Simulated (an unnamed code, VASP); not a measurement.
# FeI2 in two plane-wave programs, part 2 of 3

Wanted: the spread between two codes on one cell, functional and k mesh.  The cell is a member of a volume series, scaled by 0.96 from a relaxed one, so a pressure remains.

VASP 6.6.1 and the unnamed code.

So far: The structure; VASP: single point, r2SCAN.

## (3) the unnamed code: single point, r2SCAN

Level of this step: the unnamed code beside VASP: Kohn-Sham DFT, plane waves, r2SCAN (unnamed code).

The unnamed code runs on its default PAW (the set named soft_2) files.

The same cell, functional, mesh and smearing now go to the unnamed code, which takes its cutoff from its data sets.

input.yaml

```yaml
crystal:
  lattice:
    - [7.9581888011, 0.1048807335, -0.0240087827]
    - [2.0349618901, 3.5246573851, 0.0]
    - [-0.0216861805, 0.0125205222, 6.8435481817]
  atoms:
    - { symbol: Fe, position: [0.0, 0.0, 0.0], spin: 3.488 }
    - { symbol: Fe, position: [0.5, 0.0, 0.0], spin: -3.488 }
    - { symbol: I, position: [0.8328615806, 0.6671384194, 0.2303342705], spin: 0.012 }
    - { symbol: I, position: [0.3328615806, 0.6671384194, 0.2303342705], spin: -0.012 }
    - { symbol: I, position: [0.1671384194, 0.3328615806, 0.7696657295], spin: 0.012 }
    - { symbol: I, position: [0.6671384194, 0.3328615806, 0.7696657295], spin: -0.012 }
hamiltonian:
  xc: r2scan
  pseudopotentials: { kind: paw }
magnetization:
  spin_polarized: true
kpoints:
  mp_grid: { grid: [6, 6, 3] }
scf:
  occupations: { method: gaussian, width: 0.05 }
  n_extra_bands: 10
output:
  forces: true
  stress: true
  eigenvalues: true
  write_density: true
  write_potential: true
  elf: true
  volumetric_format: npy
```

The run is started by

```bash
$ dft run input.yaml --threads 4 --pin off --max-ram 9216MiB --backend cpu --events-out ev --progress --plain --runs-dir out
```

Numbers of over 12 decimals in the logs are rounded to 6 here.

Log:

```text
scf.n_extra_bands = 10 over 50 filled bands (N_el = 100.0): the run solves 60 bands
Engine: dft, aarch64-unknown-linux-gnu
Pseudopotentials: kind: paw
Pseudopotential: Fe, paw, valence charge 16, recommended cutoff 500 eV (meta_gga), Fe.paw
Pseudopotential: I, paw, valence charge 17, recommended cutoff 500 eV (meta_gga), I.paw
Functional definition: r2SCAN
  parameter k0 = 0.174
  parameter k1 = 0.065
  parameter a1 = 4.9479
  exchange = r2scan_x(k0 = k0, k1 = k1, a1 = a1)
  correlation = r2scan_c
Crystal: 6 atoms, lattice volume = 190.498 Å³
Basis set: ecut = 500 eV, 4879 PW (Γ), exchange–correlation on 240×120×200 points (64 copies of the dense FFT grid, shifted against one another)
Bands: 60, of which v1, the nominal top of the filled ones, is band 50 counted from 1 (49 counted from 0)
Symmetry: 4 space group operations
Space group: P2/m (ITA 10), of the structure as read, at distance tolerance 5.8e-5 Å
Magnetic group: BNS 10.49 (UNI 56), of the structure as read, at distance tolerance 5.8e-5 Å
k-points: 40 of 108
Non-local potential: Fe, projectors of the file, l = 0: 3, l = 1: 2, l = 2: 3, l = 3: 1
Non-local potential: I, projectors of the file, l = 0: 2, l = 1: 2, l = 2: 2, l = 3: 2
PAW form: soft (Blöchl's): semilocal exchange-correlation on the pseudo side does not see the compensation charge
PAW frozen core: Fe, regenerated for the run's functional (the file was generated under x = pbe(κ = 0.804, μ = 0.219515), c = pbe(β = 0.066725))
PAW frozen core: I, regenerated for the run's functional (the file was generated under x = pbe(κ = 0.804, μ = 0.219515), c = pbe(β = 0.066725))
PAW one-centre angular grid: Fe, 590 points (default); XC on 160 Gauss nodes
PAW one-centre angular grid: I, 590 points (default); XC on 160 Gauss nodes
Initial density: superposition of atomic densities (chi_scale 0.1, normalization cell, long waves kept (reshape's long-wave potential 0.11 eV rms))
Starting moments: Σ|m| = 7.024 μB on 6 of 6 sites
Starting magnetic order: antiferromagnet; a translation exchanges its spin sublattices: spin-degenerate at every k-point
Initial wavefunctions: pseudopotential atomic-orbital guess
Functional: x = r2scan, c = r2scan; τ floored in thin density (d = 2e-4 eV/Å³)
SCF iter   1: F=—  HF=-39085.321685 eV  |F-HF|=—  |Δ(HF+E_count)|=         —  Δρ=3.97e-2 (↑3.97e-2 ↓3.97e-2)  dr2=1.69e1  dr2_τ=2.00e-2  dr2_m=1.95e-1  M=0.000 μB ∫|m|=6.893 μB  β_m=0.30  ethr=3.10e-3  ⟨swp⟩=8.7  Hψ=9769  notcnv=0  defer=9
Mixer restart at iter 1: flushing history
preconditioner: auto → Kerker (q_TF=auto, 2.450 Å⁻¹)  [metal: Δε(μ)=0.002 eV  Ē_g=8.382 eV  σ=0.050 eV  W_gap=0.02  n_scr=46 (ndim 8)  ℏωp=17.8 eV  f_vac=0.120  D(μ)=20.60/eV (n_scr^D=280)]
spin=Collinear: Kerker preconditioning applied to the charge; magnetization (m = ρ↑ − ρ↓) channel mixes plain (no charge-response kernel on spin).
SCF iter   2: F=—  HF=-39085.428715 eV  |F-HF|=—  |Δ(HF+E_count)|=   1.07e-1  Δρ=2.05e-2 (↑2.05e-2 ↓2.05e-2)  dr2=6.03e0  dr2_τ=2.33e-2  dr2_m=1.63e-1  M=0.000 μB ∫|m|=7.105 μB  β_m=0.30  ethr=3.10e-3  ⟨swp⟩=3.9  Hψ=5170  notcnv=0  defer=157  κ⁻¹=1.0e0(r=1)
SCF iter   3: F=—  HF=-39085.285847 eV  |F-HF|=—  |Δ(HF+E_count)|=   1.43e-1  Δρ=1.14e-2 (↑1.14e-2 ↓1.14e-2)  dr2=1.49e0  dr2_τ=7.86e-3  dr2_m=6.26e-2  M=0.000 μB ∫|m|=7.275 μB  β_m=0.30  ethr=3.10e-3  ⟨swp⟩=3.6  Hψ=3754  notcnv=0  defer=147  κ⁻¹=2.6e-2(r=2)
SCF iter   4: F=—  HF=-39085.159768 eV  |F-HF|=—  |Δ(HF+E_count)|=   1.26e-1  Δρ=5.78e-3 (↑5.78e-3 ↓5.78e-3)  dr2=2.87e-1  dr2_τ=2.27e-3  dr2_m=1.05e-2  M=0.000 μB ∫|m|=7.446 μB  β_m=0.30  ethr=1.49e-3  ⟨swp⟩=3.5  Hψ=3753  notcnv=0  defer=161  κ⁻¹=6.8e-3(r=3)
SCF iter   5: F=—  HF=-39085.928600 eV  |F-HF|=—  |Δ(HF+E_count)|=         —  Δρ=2.05e-2 (↑2.05e-2 ↓2.05e-2)  dr2=4.91e-1  dr2_τ=1.01e-2  dr2_m=3.72e-1  M=0.000 μB ∫|m|=7.600 μB  β_m=1.00  ethr=2.87e-4  ⟨swp⟩=2.4  Hψ=3392  notcnv=0  defer=164
Mixer restart at iter 5: flushing history
SCF iter   6: F=—  HF=-39085.719238 eV  |F-HF|=—  |Δ(HF+E_count)|=   2.09e-1  Δρ=7.39e-3 (↑7.39e-3 ↓7.39e-3)  dr2=3.38e-1  dr2_τ=1.30e-3  dr2_m=1.53e-2  M=0.000 μB ∫|m|=7.719 μB  β_m=0.30  ethr=5.00e-5  ⟨swp⟩=4.2  Hψ=5219  notcnv=0  defer=164
SCF iter   7: F=—  HF=-39085.707772 eV  |F-HF|=—  |Δ(HF+E_count)|=   1.15e-2  Δρ=4.02e-3 (↑4.02e-3 ↓4.02e-3)  dr2=1.00e-1  dr2_τ=8.46e-4  dr2_m=1.18e-2  M=0.000 μB ∫|m|=7.709 μB  β_m=0.30  ethr=5.00e-5  ⟨swp⟩=3.0  Hψ=5151  notcnv=0  defer=188  κ⁻¹=1.0e0(r=1)
SCF iter   8: F=—  HF=-39085.714923 eV  |F-HF|=—  |Δ(HF+E_count)|=   7.15e-3  Δρ=2.30e-3 (↑2.30e-3 ↓2.30e-3)  dr2=2.82e-2  dr2_τ=1.58e-4  dr2_m=4.65e-3  M=0.000 μB ∫|m|=7.701 μB  β_m=0.30  ethr=5.00e-5  ⟨swp⟩=2.6  Hψ=4732  notcnv=0  defer=188  κ⁻¹=2.6e-2(r=2)
[...]
SCF 1 converged in 20 iterations: F = -39085.714938 eV  dr2 = 9.26e-9
  greatest PAW one-centre occupation: 1.007 electrons in one spin orbital (limit 2), on the Fe atom at site 1 (counted from 0), in its partial waves of l = 1
Symmetry: 2 space group operations
k-points: 56 of 108
Initial density: read from a saved state, or passed on in memory by an earlier SCF of this step, an earlier step, the calling program or the single point that the run made first
[...]
SCF iter  10: F=—  HF=-39085.784226 eV  |F-HF|=—  |Δ(HF+E_count)|=   8.30e-6  Δρ=7.44e-6 (↑7.44e-6 ↓7.17e-6)  dr2=9.40e-8  dr2_τ=7.45e-9  dr2_m=5.48e-8  M=0.000 μB ∫|m|=7.538 μB  ethr=1.00e-10  ⟨swp⟩=2.2  Hψ=26221  notcnv=0
SCF iter  11: F=-39085.784230 eV  HF=-39085.784230 eV  |F-HF|=5.09e-9  |Δ(HF+E_count)|=   3.66e-6  Δρ=4.74e-6 (↑3.91e-6 ↓4.74e-6)  dr2=3.30e-8  dr2_τ=2.15e-9  dr2_m=1.89e-8  M=0.000 μB ∫|m|=7.538 μB  ethr=1.00e-10  ⟨swp⟩=2.0  Hψ=24760  notcnv=0
SCF iter  12: F=-39085.784230 eV  HF=-39085.784230 eV  |F-HF|=5.06e-9  |Δ(HF+E_count)|=  1.46e-11  Δρ=4.74e-6 (↑3.91e-6 ↓4.74e-6)  dr2=3.30e-8  dr2_τ=2.16e-9  dr2_m=1.89e-8  M=0.000 μB ∫|m|=7.538 μB  ethr=3.30e-11  ⟨swp⟩=1.0  Hψ=25488  notcnv=0
SCF 2 converged in 12 iterations: F = -39085.784230 eV  dr2 = 3.30e-8
the translation (0.5, 0, 0) carries every atom to within crystal.symmetry.tolerance of an atom of its element with the starting moment reversed, but both spin channels are solved: the run starts from a saved state that isn't shown to keep it, or this solve from the single point that its walk made first
iter 1 solved again at ethr=3.29e-11 eV; its pass at ethr=3.10e-3 eV (dr2=3.29e-8 eV) is discarded
SCF iter   1: F=-39085.784230 eV  HF=-39085.784230 eV  |F-HF|=5.12e-9  |Δ(HF+E_count)|=         —  Δρ=4.75e-6 (↑3.91e-6 ↓4.75e-6)  dr2=3.31e-8  dr2_τ=2.16e-9  dr2_m=1.90e-8  M=0.000 μB ∫|m|=7.538 μB  β_m=0.30  ethr=3.29e-11  ⟨swp⟩=2.6  Hψ=25162  notcnv=0
preconditioner: auto → Resta (q_TF=auto, 2.450 Å⁻¹)  ε∞=5.1  [insulator: Δε(μ)=0.967 eV  Ē_g=8.775 eV  σ=0.050 eV  W_gap=1.00  n_scr=46 (ndim 8)  ℏωp=17.8 eV  f_vac=0.138  D(μ)=0.00/eV (n_scr^D=0)  ε∞_Penn≈5.1]
spin=Collinear: Resta preconditioning applied to the charge; magnetization (m = ρ↑ − ρ↓) channel mixes plain (no charge-response kernel on spin).
SCF iter   2: F=-39085.784230 eV  HF=-39085.784230 eV  |F-HF|=1.94e-8  |Δ(HF+E_count)|=   5.64e-9  Δρ=3.63e-6 (↑3.57e-6 ↓3.63e-6)  dr2=1.44e-8  dr2_τ=4.75e-10  dr2_m=1.81e-8  M=0.000 μB ∫|m|=7.538 μB  ethr=3.29e-11  ⟨swp⟩=13.5  Hψ=43221  notcnv=0
SCF 3 converged in 2 iterations: F = -39085.784230 eV  dr2 = 1.44e-8
the translation (0.5, 0, 0) carries every atom to within crystal.symmetry.tolerance of an atom of its element with the starting moment reversed, but both spin channels are solved: the run starts from a saved state that isn't shown to keep it, or this solve from the single point that its walk made first
iter 1 solved again at ethr=1.44e-11 eV; its pass at ethr=1.00e-6 eV (dr2=1.44e-8 eV) is discarded
SCF iter   1: F=-39085.784230 eV  HF=-39085.784230 eV  |F-HF|=1.94e-8  |Δ(HF+E_count)|=         —  Δρ=3.63e-6 (↑3.57e-6 ↓3.63e-6)  dr2=1.44e-8  dr2_τ=4.75e-10  dr2_m=1.81e-8  M=0.000 μB ∫|m|=7.538 μB  ethr=1.44e-11  ⟨swp⟩=1.0  Hψ=29952  notcnv=0
spin=Collinear: Resta preconditioning applied to the charge; magnetization (m = ρ↑ − ρ↓) channel mixes plain (no charge-response kernel on spin).
SCF iter   2: F=-39085.782378 eV  HF=-39085.785396 eV  |F-HF|=3.02e-3  |Δ(HF+E_count)|=   1.17e-3  Δρ=1.65e-3 (↑1.65e-3 ↓1.47e-3)  dr2=5.46e-3  dr2_τ=1.69e-4  dr2_m=2.58e-4  M=0.000 μB ∫|m|=7.528 μB  ethr=1.00e-6  ⟨swp⟩=1.6  Hψ=33931  notcnv=0
SCF iter   3: F=-39085.783968 eV  HF=-39085.783974 eV  |F-HF|=6.10e-6  |Δ(HF+E_count)|=   1.42e-3  Δρ=9.77e-5 (↑9.77e-5 ↓9.48e-5)  dr2=2.00e-5  dr2_τ=7.62e-7  dr2_m=9.31e-6  M=0.000 μB ∫|m|=7.533 μB  ethr=1.00e-6  ⟨swp⟩=1.0  Hψ=20222  notcnv=0
SCF converged after 2 iterations
Stability not told: the SCF's own minimisation came to no verdict on its close; the lowest value that the minimisation read is 1.8e-2 (residual 1.0e-3): no lower mode is shown, and none is ruled out
Magnetization: 0.0000 μB (50.0000 up, 50.0000 down)
Absolute magnetization: 7.5368 μB (∫|ρ↑−ρ↓|, with the PAW one-centre terms)
Spin contamination: 3.9814 ħ² per cell (⟨S²⟩ above its minimum at these occupations)
Per-site moments (μB) at R_I (Å): [(3.486097, 1.138410), (-3.486093, 1.138410), (0.015371, 1.138410), (-0.015375, 1.138410), (0.015371, 1.138410), (-0.015375, 1.138410)]
Free energy (F): -39085.784230 eV
Harris-Foulkes:  -39085.784230 eV  (|F-HF|=1.94e-8)
Internal energy: -39085.784230 eV  (E = F + TS)
E sigma→0 (E₀):  -39085.784230 eV
Fermi energy:    7.817108 eV
--- Per-component energies (eV) ---
  E_band       = -2339.357898
  E_kinetic    = 1437.493677
  E_local      = -15550.181270  (includes V_loc(G=0)·N_el)
  E_nonlocal   = 107.612891
  E_hartree    = 7432.291757
  E_xc         = -702.632485
  E_vxc        = -882.232880  (∫ρ·V_xc dr)
  E_paw        = -22125.381965  (= ΣΔE_a)
  E_vpaw       = -2371.842746  (= ΣTr[D̂ρ^β])
  E_aug_tail   = 0.000422  (compensation charges beyond the density's cutoff)
  E_vtau       = 55.203958  (kinetic-family band-sum trace: ∫τ·v_τ [+ j·A + Jᵃ·Aᵃ] dr)
  E_ewald      = -9684.700519
  E_core_change = -0.286738  (= ΣΔE_core)
  E_smearing   = -0.000000  (= −TS)
  E_closure    = 0.000000  (closes the sum)
  Σ components = -39085.784230   (vs F -39085.784230, Δ=0.00e0)
--- Forces (eV/Å), atoms counted from 1 ---
  atom   1  Fe     0.00000000     0.00000000     0.00000000
  atom   2  Fe     0.00000000     0.00000000     0.00000000
  atom   3  I      0.04588456    -0.01293915     0.23771951
  atom   4  I      0.03414121    -0.03325442     0.23785195
  atom   5  I     -0.04588456     0.01293915    -0.23771951
  atom   6  I     -0.03414121     0.03325442    -0.23785195
  max |Σ_I F_I| component: 2.78e-17 eV/Å
--- Stress (GPa, compression-positive) ---
        1.912831      -0.184145       0.208352
       -0.183952       1.699560      -0.120297
        0.208447      -0.120229       1.607039
  P = ⅓ Tr σ = 1.7398 GPa (17.398 kbar)
--- Band table (eV; the first three rows and the last of 112) ---
  k-point 0 ↑: bands = [... 46 lower, 6.2873, 6.5517, 6.6634, 7.0350, 8.4822, 8.5719, 9.0848, 10.1506, ... 6 higher]
  k-point 1 ↑: bands = [... 46 lower, 6.1824, 6.5333, 6.7429, 7.0434, 8.4830, 8.5647, 9.1997, 10.1482, ... 6 higher]
  k-point 2 ↑: bands = [... 46 lower, 5.8798, 6.2443, 6.6733, 7.2291, 8.4949, 8.5343, 8.9607, 10.0100, ... 6 higher]
  k-point 55 ↓: bands = [... 46 lower, 5.2122, 6.1483, 6.4778, 7.2638, 8.3221, 8.6146, 8.8439, 10.1958, ... 6 higher]
```

It took 17 min on 4 threads of Arm Neoverse V1, shared host; peak memory 3.9 GiB.

In the SCF lines HF is the Harris–Foulkes energy and dr2 the Hartree energy of the density residual, in eV; the loop may stop once dr2 is under the threshold and the program's other checks hold. Hψ counts applications of the Hamiltonian.

The run ends at a pressure of 1.74 GPa, with forces up to 0.24 eV/Å.

## (4) Comparison

Known differences besides the PAW data sets themselves: VASP keeps PBE cores, the unnamed code makes them for the functional; the data sets hold 100 valence electrons in the unnamed code (default PAW (the set named soft_2) files) and 44 in VASP; the cutoff is 500 eV in the unnamed code and 400 eV in VASP; site moments are counted in spheres of each program's own size. Total energies have different zeros and are not compared.

Both answers:

```csv
quantity,unnamed code,VASP,difference
pressure (GPa),1.74,1.59,+0.15
gap on the k mesh (eV),0.967,0.924,+0.043
moment on Fe1 (μB),3.49,3.46,+0.03
moment on Fe2 (μB),-3.49,-3.46,-0.03
```

Forces (eV/Å; atoms numbered as in POSCAR):

```csv
atom,"unnamed code x, y, z","VASP x, y, z"
Fe1,"0.000, 0.000, 0.000","0.000, 0.000, 0.000"
Fe2,"0.000, 0.000, 0.000","0.000, 0.000, 0.000"
I3,"0.046, -0.013, 0.238","0.029, -0.017, 0.225"
I4,"0.034, -0.033, 0.238","0.029, -0.017, 0.225"
I5,"-0.046, 0.013, -0.238","-0.029, 0.017, -0.225"
I6,"-0.034, 0.033, -0.238","-0.029, 0.017, -0.225"
```

The forces differ by 9.9 meV/Å r.m.s., which is 9.3 % of the r.m.s. force of 0.11 eV/Å (both taken over all components). The unnamed code's pressure holds a Pulay correction of 0.06 GPa; VASP's holds none.

## (5) VASP: single point, r2SCAN

With cell and atoms fixed, the geometry can't cause a difference; cores, projectors, grids and the points listed under the comparison can. The cell compared in this pair holds 206.37 Å³, against 190.50 Å³ for the pair before.

INCAR

```
SYSTEM = FeI2
PREC = Accurate
ENCUT = 400
EDIFF = 1E-06
NELM = 100
ISMEAR = 0
SIGMA = 0.05
LREAL = .FALSE.
ALGO = Normal
METAGGA = R2SCAN
LASPH = .TRUE.
NBANDS = 31
ISPIN = 2
MAGMOM = 3.488 -3.488 0.012 -0.012 0.012 -0.012
LMAXMIX = 4
LORBIT = 11
LWAVE = .FALSE.
LCHARG = .FALSE.
KPAR = 8
ISIF = 2
```

POSCAR

```
FeI2
1.0
    8.1733784222      0.1077167111     -0.0246579808
    2.0899873097      3.6199642076      0.0000000000
   -0.0222725754      0.0128590774      7.0285978930
Fe I
2 4
Direct
    0.0000000000      0.0000000000      0.0000000000
    0.5000000000      0.0000000000      0.0000000000
    0.8328615806      0.6671384194      0.2303342705
    0.3328615806      0.6671384194      0.2303342705
    0.1671384194      0.3328615806      0.7696657295
    0.6671384194      0.3328615806      0.7696657295
```

KPOINTS

```
Automatic mesh
0
Gamma
6 6 3
0 0 0
```

The projector-augmented-wave data sets are Fe and I (PBE family, release 64).

The run is started by

```bash
$ mpirun -np 8 vasp_std
```

Log:

```text
[banner, memory and clock lines left out]
running    8 mpi-ranks, on    1 nodes
[...]
[... a notice as in an earlier step ...]

 [... a notice as in an earlier step ...]

 LDA part: xc-table for (None), standard interpolation
 POSCAR, INCAR and KPOINTS ok, starting setup
[...]
entering main loop
       N       E                     dE             d eps       ncg     rms          rms(c)
DAV:   1     0.184394984337E+03    0.18439E+03   -0.14505E+04  4960   0.101E+03
DAV:   2    -0.997878146204E+02   -0.28418E+03   -0.27128E+03  4995   0.253E+02
DAV:   3    -0.135714503574E+03   -0.35927E+02   -0.34840E+02  6690   0.965E+01
DAV:   4    -0.137276460506E+03   -0.15620E+01   -0.15544E+01  6695   0.241E+01
[...]
DAV:  24    -0.128875946081E+03   -0.87991E-05   -0.33783E-05  7761   0.411E-02    0.592E-03
DAV:  25    -0.128875947882E+03   -0.18012E-05   -0.11082E-06  3874   0.138E-02    0.440E-03
DAV:  26    -0.128875947939E+03   -0.56450E-07   -0.50779E-06  3579   0.193E-02
   1 F= -.12887595E+03 E0= -.12887595E+03  d E =-.558582E-14  mag=     0.0000
```

From OUTCAR (step 5):

```text
  Total       -1.8086450     -1.6947682     -1.4542743      0.0986202      0.0887229     -0.1481027
  in kB      -14.0414529    -13.1573680    -11.2902887      0.7656400      0.6888020     -1.1497985
  external PRESSURE =     -12.8297032 kB  Pullay stress =       0.0000000 kB

 POSITION                                       TOTAL-FORCE (eV/Angst)
 -----------------------------------------------------------------------------------
      0.00000      0.00000      0.00000         0.000000      0.000000      0.000000
      4.08669      0.05386     -0.01233         0.000000      0.000000      0.000000
      8.19647      2.50769      1.59839        -0.023455      0.013542     -0.210068
      4.10978      2.45383      1.61072        -0.023455      0.013542     -0.210068
      2.04462      1.23285      5.40555         0.023455     -0.013542      0.210068
      6.13131      1.28671      5.39322         0.023455     -0.013542      0.210068
 -----------------------------------------------------------------------------------
    total drift:                               -0.000000     -0.000000      0.000000

  FREE ENERGIE OF THE ION-ELECTRON SYSTEM (eV)
  ---------------------------------------------------
  free  energy   TOTEN  =      -128.8759479386 eV

  energy  without entropy=     -128.8759479386  energy(sigma->0) =     -128.87594794

 magnetization (x)
# of ion       s       p       d       tot
------------------------------------------
    1        0.029   0.015   3.466   3.511
    2       -0.029  -0.015  -3.466  -3.511
    3        0.002   0.010  -0.000   0.011
    4       -0.002  -0.010   0.000  -0.011
    5        0.002   0.010  -0.000   0.011
    6       -0.002  -0.010   0.000  -0.011
--------------------------------------------------
tot          0.000   0.000   0.000   0.000

[... 1 part as in an earlier step ...]

[... 2 further parts left out ...]
[key lines of the parts left out:]
E-fermi :   3.1542
```

The run ends at a pressure of -1.28 GPa, with forces up to 0.21 eV/Å.

## (6) the unnamed code: single point, r2SCAN

The same cell, functional, mesh and smearing now go to the unnamed code, which takes its cutoff from its data sets.

The cell is a member of a volume series, scaled by 1.04 from a relaxed one, so a pressure remains.

Changes to input.yaml since step 3:

```diff
@@ -2,5 +2,5 @@
   lattice:
-    - [7.9581888011, 0.1048807335, -0.0240087827]
-    - [2.0349618901, 3.5246573851, 0.0]
-    - [-0.0216861805, 0.0125205222, 6.8435481817]
+    - [8.1733784222, 0.1077167111, -0.0246579808]
+    - [2.0899873097, 3.6199642076, 0.0]
+    - [-0.0222725754, 0.0128590774, 7.028597893]
   atoms:
@@ -26,5 +26 @@
   eigenvalues: true
-  write_density: true
-  write_potential: true
-  elf: true
-  volumetric_format: npy
```

The run is started by

```bash
$ dft run input.yaml --threads 4 --pin off --max-ram 9216MiB --backend cpu --events-out ev --progress --plain --runs-dir out
```

Log:

```text
[...]
Crystal: 6 atoms, lattice volume = 206.373 Å³
Basis set: ecut = 500 eV, 5251 PW (Γ), exchange–correlation on 240×128×216 points (64 copies of the dense FFT grid, shifted against one another)
Bands: 60, of which v1, the nominal top of the filled ones, is band 50 counted from 1 (49 counted from 0)
Symmetry: 4 space group operations
[...]
k-point 0 ↑: bands = [... 46 lower, 5.2127, 5.4356, 5.4910, 5.9674, 7.4584, 7.5632, 7.8049, 9.0526, ... 6 higher]
  k-point 1 ↑: bands = [... 46 lower, 5.1071, 5.4180, 5.5563, 5.9693, 7.4587, 7.5487, 7.8908, 9.0464, ... 6 higher]
  k-point 2 ↑: bands = [... 46 lower, 4.8199, 5.1639, 5.5070, 6.1536, 7.4227, 7.5492, 7.7569, 8.9044, ... 6 higher]
  k-point 55 ↓: bands = [... 46 lower, 4.3083, 5.0375, 5.3462, 6.1790, 7.3071, 7.5533, 7.6645, 9.1046, ... 6 higher]
[key lines of the parts left out:]
SCF converged after 2 iterations
Magnetization: 0.0000 μB (50.0000 up, 50.0000 down)
Free energy (F): -39085.804192 eV
Fermi energy:    6.752010 eV
P = ⅓ Tr σ = -1.1348 GPa (-11.348 kbar)
```

Run time: 27 min. Hardware: 4 threads; peak memory 4.1 GiB.

The run ends at a pressure of -1.13 GPa, with forces up to 0.20 eV/Å.

## (7) Differences

The two programs side by side:

```csv
quantity,unnamed code,VASP,difference
pressure (GPa),-1.13,-1.28,+0.15
gap on the k mesh (eV),1.038,1.005,+0.033
moment on Fe1 (μB),3.55,3.51,+0.04
moment on Fe2 (μB),-3.55,-3.51,-0.04
```

Forces (eV/Å; atoms numbered as in POSCAR):

```csv
atom,"unnamed code x, y, z","VASP x, y, z"
Fe1,"0.000, 0.000, 0.000","0.000, 0.000, 0.000"
Fe2,"0.000, 0.000, 0.000","0.000, 0.000, 0.000"
I3,"-0.014, 0.006, -0.201","-0.023, 0.014, -0.210"
I4,"-0.012, 0.009, -0.201","-0.023, 0.014, -0.210"
I5,"0.014, -0.006, 0.201","0.023, -0.014, 0.210"
I6,"0.012, -0.009, 0.201","0.023, -0.014, 0.210"
```

The forces differ by 7.2 meV/Å r.m.s., which is 7.3 % of the r.m.s. force of 0.10 eV/Å (both taken over all components). The unnamed code's pressure holds a Pulay correction of 0.06 GPa; VASP's holds none.

(Continued in part 3 of 3.)

[Lines on the potential files, build, host, timing and source positions are cut from VASP's logs without a mark.]

[Logs are printed without paths, hosts, clocks, repeated set-up lines and the standing remarks that a program may print on its own settings, such as how far it seeks lower states.]

[Hosts, paths, dates, database ids (printed as entryN), source tags and the programs' standing remarks are cut or masked in the printed files.]
